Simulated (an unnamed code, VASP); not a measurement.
**LiHg in two plane-wave programs**

One calculation is typed for both programs; each brings its own data sets. How far apart do they land? The cell is taken from a series of runs on this material, whose earlier steps may have relaxed, scaled, displaced or heated it; both programs get it as it stands.

Calculated with the unnamed code; plane waves, with VASP 6.6.1 beside it; PBEsol.

## (1) The starting structure

The structure is cubic, space group Pm-3m (No. 221). The conventional cell has a = 3.287 Å, b = 3.287 Å, c = 3.287 Å, α = 90.00°, β = 90.00°, γ = 90.00°. Nearest to Li lie 8 Hg at 2.85 Å. Nearest to Hg lie 8 Li at 2.85 Å. Farther neighbours are not listed.

Coordinates:

```cif
data_structure
_symmetry_space_group_name_H-M 'Pm-3m'
_symmetry_Int_Tables_number 221
_cell_length_a 3.2870
_cell_length_b 3.2870
_cell_length_c 3.2870
_cell_angle_alpha 90.000
_cell_angle_beta 90.000
_cell_angle_gamma 90.000
_cell_volume 35.51
loop_
_atom_site_label
_atom_site_type_symbol
_atom_site_symmetry_multiplicity
_atom_site_Wyckoff_symbol
_atom_site_fract_x
_atom_site_fract_y
_atom_site_fract_z
_atom_site_occupancy
Li1 Li 1 a 0.00000 0.00000 0.00000 1
Hg1 Hg 1 b 0.50000 0.50000 0.50000 1
```

## (2) VASP: relaxation of cell and atoms, PBEsol

The relaxed volume is the usual yardstick between codes: in a stiff, nearly cubic crystal its relative difference is about their pressure difference at one cell divided by the bulk modulus.

Lines of VASP's logs that name or quote its potential files are left out.

File INCAR:

```
PREC     = Accurate       # precision mode
ENCUT    = 600            # plane-wave cutoff, eV
EDIFF    = 1E-7           # SCF threshold, eV
ISMEAR   = 0              # smearing method
SIGMA    = 0.1            # smearing width, eV
LREAL    = F              # projectors in reciprocal space
LASPH    = T              # aspherical terms in the spheres
NELM     = 100            # most SCF steps
ALGO     = Fast           # electronic algorithm
ISIF     = 3              # what is computed and relaxed
LWAVE    = F              # write WAVECAR
LCHARG   = F              # write CHGCAR
GGA      = PS             # functional
IBRION   = 2              # ionic algorithm
NSW      = 100            # ionic steps
EDIFFG   = -0.005         # ionic threshold
```

File POSCAR:

```
LiHg
1.0
    3.2870000000      0.0000000000      0.0000000000
    0.0000000000      3.2870000000      0.0000000000
    0.0000000000      0.0000000000      3.2870000000
Li Hg
1 1
Direct
    0.0000000000      0.0000000000      0.0000000000
    0.5000000000      0.5000000000      0.5000000000
```

File KPOINTS:

```
Automatic mesh
0
Gamma
  10 10 10
```

Potentials, in the order of the species: Li_sv and Hg (PBE family, release 64).

On the command line:

```
$ mpirun -np 1 vasp_std > vasp.out
```

Numbers of over 12 decimals in the logs are rounded to 6 here.

What it wrote:

```text
[banner, memory and clock lines left out]
POSCAR found type information on POSCAR LiHg
 POSCAR found :  2 types and       2 ions
|                                                                             |
|                                                                             |
|     You enforced a specific xc type in the INCAR file but a different       |
|     [... a line on the potential file left out ...]
|     I HOPE YOU KNOW WHAT YOU ARE DOING!                                     |
|                                                                             |

 LDA part: xc-table for (Slater+PW92), standard interpolation
 POSCAR, INCAR and KPOINTS ok, starting setup
 FFT: planning ... GRIDC
 FFT: planning ... GRID_SOFT
 FFT: planning ... GRID
 WAVECAR not read
 entering main loop
N       E                     dE             d eps       ncg     rms          rms(c)
DAV:   1     0.922976277571E+02    0.92298E+02   -0.71455E+03  1232   0.141E+03
DAV:   2    -0.114719933145E+01   -0.93445E+02   -0.85594E+02  1280   0.299E+02
DAV:   3    -0.367269712143E+01   -0.25255E+01   -0.25109E+01  1515   0.522E+01
DAV:   4    -0.374077771979E+01   -0.68081E-01   -0.68015E-01  1696   0.751E+00
DAV:   5    -0.374180517245E+01   -0.10275E-02   -0.10274E-02  1525   0.760E-01    0.325E+00
RMM:   6    -0.342859526231E+01    0.31321E+00   -0.76826E-01  1260   0.864E+00    0.230E+00
RMM:   7    -0.341030473590E+01    0.18291E-01   -0.71704E-02  1385   0.165E+00    0.137E+00
RMM:   8    -0.340535191257E+01    0.49528E-02   -0.83228E-03  1422   0.119E+00    0.866E-02
RMM:   9    -0.340539324798E+01   -0.41335E-04   -0.24735E-03  1485   0.397E-01    0.509E-02
RMM:  10    -0.340548799506E+01   -0.94747E-04   -0.91979E-04  1506   0.278E-01    0.493E-02
RMM:  11    -0.340553665451E+01   -0.48659E-04   -0.48476E-04  1554   0.157E-01    0.277E-02
RMM:  12    -0.340556690331E+01   -0.30249E-04   -0.23021E-04  1603   0.997E-02    0.230E-03
RMM:  13    -0.340558195936E+01   -0.15056E-04   -0.10654E-04  1611   0.617E-02    0.152E-03
RMM:  14    -0.340558894198E+01   -0.69826E-05   -0.50016E-05  1408   0.404E-02    0.264E-03
RMM:  15    -0.340559210775E+01   -0.31658E-05   -0.22125E-05  1296   0.270E-02    0.287E-03
RMM:  16    -0.340559351626E+01   -0.14085E-05   -0.96590E-06  1230   0.183E-02    0.300E-03
RMM:  17    -0.340559415323E+01   -0.63696E-06   -0.45536E-06  1143   0.130E-02    0.309E-03
RMM:  18    -0.340559448119E+01   -0.32796E-06   -0.21556E-06  1152   0.955E-03    0.267E-03
RMM:  19    -0.340559472086E+01   -0.23967E-06   -0.11315E-06  1151   0.752E-03    0.155E-03
RMM:  20    -0.340559481921E+01   -0.98344E-07   -0.51346E-07  1048   0.581E-03
   1 F= -.34055948E+01 E0= -.34044537E+01  d E =-.340559E+01
       N       E                     dE             d eps       ncg     rms          rms(c)
DAV:   1    -0.346891652058E+01   -0.63322E-01   -0.10780E+00  1334   0.138E+01    0.167E+00
RMM:   2    -0.341201395230E+01    0.56903E-01   -0.14627E-01  1252   0.453E+00    0.516E-01
RMM:   3    -0.340958996107E+01    0.24240E-02   -0.12192E-02  1311   0.903E-01    0.418E-01
RMM:   4    -0.340908562813E+01    0.50433E-03   -0.12536E-03  1375   0.462E-01    0.465E-02
RMM:   5    -0.340908046325E+01    0.51649E-05   -0.44786E-04  1438   0.227E-01    0.263E-02
RMM:   6    -0.340909518692E+01   -0.14724E-04   -0.13932E-04  1487   0.115E-01    0.132E-02
RMM:   7    -0.340910496066E+01   -0.97737E-05   -0.83202E-05  1558   0.614E-02    0.563E-03
RMM:   8    -0.340911079860E+01   -0.58379E-05   -0.40565E-05  1559   0.403E-02    0.156E-03
RMM:   9    -0.340911357258E+01   -0.27740E-05   -0.17454E-05  1282   0.248E-02    0.349E-03
RMM:  10    -0.340911442862E+01   -0.85604E-06   -0.78835E-06  1282   0.178E-02    0.158E-03
RMM:  11    -0.340911488179E+01   -0.45317E-06   -0.32658E-06  1150   0.109E-02    0.168E-03
RMM:  12    -0.340911511222E+01   -0.23044E-06   -0.14577E-06   935   0.760E-03    0.182E-03
RMM:  13    -0.340911517534E+01   -0.63118E-07   -0.58533E-07   966   0.551E-03
   2 F= -.34091152E+01 E0= -.34080160E+01  d E =-.352036E-02
       N       E                     dE             d eps       ncg     rms          rms(c)
DAV:   1    -0.343426674966E+01   -0.25152E-01   -0.44365E-01  1397   0.888E+00    0.109E+00
RMM:   2    -0.341098550842E+01    0.23281E-01   -0.59090E-02  1253   0.290E+00    0.341E-01
RMM:   3    -0.340994695969E+01    0.10385E-02   -0.50228E-03  1311   0.588E-01    0.277E-01
RMM:   4    -0.340973805264E+01    0.20891E-03   -0.50726E-04  1376   0.294E-01    0.279E-02
RMM:   5    -0.340973592545E+01    0.21272E-05   -0.18652E-04  1436   0.147E-01    0.164E-02
RMM:   6    -0.340974225188E+01   -0.63264E-05   -0.62159E-05  1489   0.782E-02    0.919E-03
RMM:   7    -0.340974625892E+01   -0.40070E-05   -0.35923E-05  1547   0.400E-02    0.259E-03
RMM:   8    -0.340974854627E+01   -0.22873E-05   -0.15612E-05  1308   0.244E-02    0.113E-03
RMM:   9    -0.340974971288E+01   -0.11666E-05   -0.67895E-06  1233   0.161E-02    0.306E-03
RMM:  10    -0.340974990658E+01   -0.19370E-06   -0.30288E-06  1199   0.119E-02    0.131E-03
RMM:  11    -0.340975006523E+01   -0.15865E-06   -0.12457E-06  1041   0.710E-03    0.105E-03
RMM:  12    -0.340975017639E+01   -0.11116E-06   -0.53932E-07   913   0.507E-03    0.128E-03
RMM:  13    -0.340975013613E+01    0.40260E-07   -0.22436E-07   893   0.407E-03
   3 F= -.34097501E+01 E0= -.34086628E+01  d E =-.415532E-02
[... lines that VASP prints between these steps are left out, but for these:]
WARNING in EDDRMM: call to ZHEGV failed, returncode =   6  3      5
WARNING in EDDRMM: call to ZHEGV failed, returncode =   6  3      9
 reached required accuracy - stopping structural energy minimisation
```

OUTCAR, selected parts (step 2):

```text
 ion  position               nearest neighbor table
   1  0.000  0.000  0.000-   2 2.85   2 2.85   2 2.85   2 2.85   2 2.85   2 2.85   2 2.85   2 2.85

   2  0.500  0.500  0.500-   1 2.85   1 2.85   1 2.85   1 2.85   1 2.85   1 2.85   1 2.85   1 2.85

----------------------------------------------------------------------------------------

  volume of cell :      35.5140

  direct lattice vectors                    reciprocal lattice vectors
     3.287000000  0.000000000  0.000000000     0.304228780  0.000000000  0.000000000
     0.000000000  3.287000000  0.000000000     0.000000000  0.304228780  0.000000000
     0.000000000  0.000000000  3.287000000     0.000000000  0.000000000  0.304228780

 Following reciprocal coordinates:
            Coordinates               Weight
  0.000000  0.000000  0.000000      1.000000
  0.100000  0.000000  0.000000      6.000000
  0.200000  0.000000  0.000000      6.000000
  0.300000  0.000000  0.000000      6.000000
  0.400000  0.000000  0.000000      6.000000
  0.500000  0.000000  0.000000      3.000000
  0.100000  0.100000  0.000000     12.000000
  0.200000  0.100000  0.000000     24.000000
  0.300000  0.100000  0.000000     24.000000
  0.400000  0.100000  0.000000     24.000000
  0.500000  0.100000  0.000000     12.000000
  0.200000  0.200000  0.000000     12.000000
  0.300000  0.200000  0.000000     24.000000
  0.400000  0.200000  0.000000     24.000000
  0.500000  0.200000  0.000000     12.000000
  0.300000  0.300000  0.000000     12.000000
  0.400000  0.300000  0.000000     24.000000
  0.500000  0.300000  0.000000     12.000000
  0.400000  0.400000  0.000000     12.000000
  0.500000  0.400000  0.000000     12.000000
  0.500000  0.500000  0.000000      3.000000
  0.100000  0.100000  0.100000      8.000000
  0.200000  0.100000  0.100000     24.000000
  0.300000  0.100000  0.100000     24.000000
 [... further k-points ...]
   k-points           NKPTS =     56   k-points in BZ     NKDIM =     56   number of bands    NBANDS=     11
[...]
band No.  band energies     occupation
      1     -42.5358      2.00000
      2      -5.0255      2.00000
      3      -4.8606      2.00000
      4      -4.4241      2.00000
      5      -3.9264      2.00000
      6      -3.8811      2.00000
      7      -3.7465      2.00000
      8       5.5210      0.00000
      9       8.1235      0.00000
     10       9.3701      0.00000
     11      13.6403      0.00000

 k-point     9 :       0.3000    0.1000    0.0000
  band No.  band energies     occupation
      1     -42.5345      2.00000
      2      -4.9587      2.00000
      3      -4.8159      2.00000
      4      -4.1170      2.00000
      5      -4.0230      2.00000
      6      -3.7315      2.00000
      7      -3.4853      2.00000
      8       3.5088      0.00000
      9       8.9428      0.00000
     10      10.3406      0.00000
     11      13.2340      0.00000

 k-point    10 :       0.4000    0.1000    0.0000
  band No.  band energies     occupation
      1     -42.5335      2.00000
      2      -4.9127      2.00000
      3      -4.7776      2.00000
      4      -4.2246      2.00000
      5      -4.1335      2.00000
      6      -3.7193      2.00000
      7      -2.3425      2.00000
      8       1.6644      2.00000
      9       9.9363      0.00000
     10      11.5969      0.00000
     11      12.4641      0.00000

 k-point    11 :       0.5000    0.1000    0.0000
  band No.  band energies     occupation
      1     -42.5331      2.00000
      2      -4.8956      2.00000
      3      -4.7620      2.00000
      4      -4.2682      2.00000
      5      -4.1747      2.00000
      6      -3.7146      2.00000
      7      -1.5183      2.00000
      8       0.6063      2.00000
      9      10.6660      0.00000
     10      11.7790      0.00000
     11      12.8854      0.00000

 [... further k-points ...]

------------------------ aborting loop because EDIFF is reached ----------------------------------------

  FORCE on cell =-STRESS in cart. coord.  units (eV):
  Direction    XX          YY          ZZ          XY          YZ          ZX
  --------------------------------------------------------------------------------------
  augment    53.60027    53.60027    53.60027     0.00000     0.00000     0.00000
  -------------------------------------------------------------------------------------
  Total        0.0023078      0.0023078      0.0023078     -0.0000000     -0.0000000     -0.0000000
  in kB        0.1074177      0.1074177      0.1074177     -0.0000000     -0.0000000     -0.0000000
  external PRESSURE =       0.1074177 kB  Pullay stress =       0.0000000 kB

 VOLUME and BASIS-vectors are now :
 -----------------------------------------------------------------------------
  energy-cutoff  :      600.00
  volume of cell :       34.42
      direct lattice vectors                 reciprocal lattice vectors
     3.252947641  0.000000000 -0.000000000     0.307413494  0.000000000 -0.000000000
    -0.000000000  3.252947641 -0.000000000    -0.000000000  0.307413494 -0.000000000
     0.000000000  0.000000000  3.252947641     0.000000000  0.000000000  0.307413494

 POSITION                                       TOTAL-FORCE (eV/Angst)
 -----------------------------------------------------------------------------------
      0.00000      0.00000      0.00000         0.000000     -0.000000      0.000000
      1.62647      1.62647      1.62647        -0.000000      0.000000      0.000000
 -----------------------------------------------------------------------------------
    total drift:                                0.000000      0.000000      0.000000

  FREE ENERGIE OF THE ION-ELECTRON SYSTEM (eV)
  ---------------------------------------------------
  free  energy   TOTEN  =        -3.4097501361 eV

  energy  without entropy=       -3.4075755264  energy(sigma->0) =       -3.40866283

 reached required accuracy - stopping structural energy minimisation

[... 13 further parts left out ...]
```

This run has no spin polarisation. Its electron count is odd, so without a moment it is a metal by construction. The PAW data sets were made with PBE, which is usual practice but a small mismatch for other functionals.

[end of part 1 of 2]

[Lines on the potential files, build, host, timing and source positions are cut from VASP's logs without a mark.]

[Logs are printed without paths, hosts, clocks, repeated set-up lines and the standing remarks that a program may print on its own settings, such as how far it seeks lower states.]

[Hosts, paths, dates, database ids (printed as entryN), source tags and the programs' standing remarks are cut or masked in the printed files.]

[VASP runs that did not converge can be left out without a line of their own.]
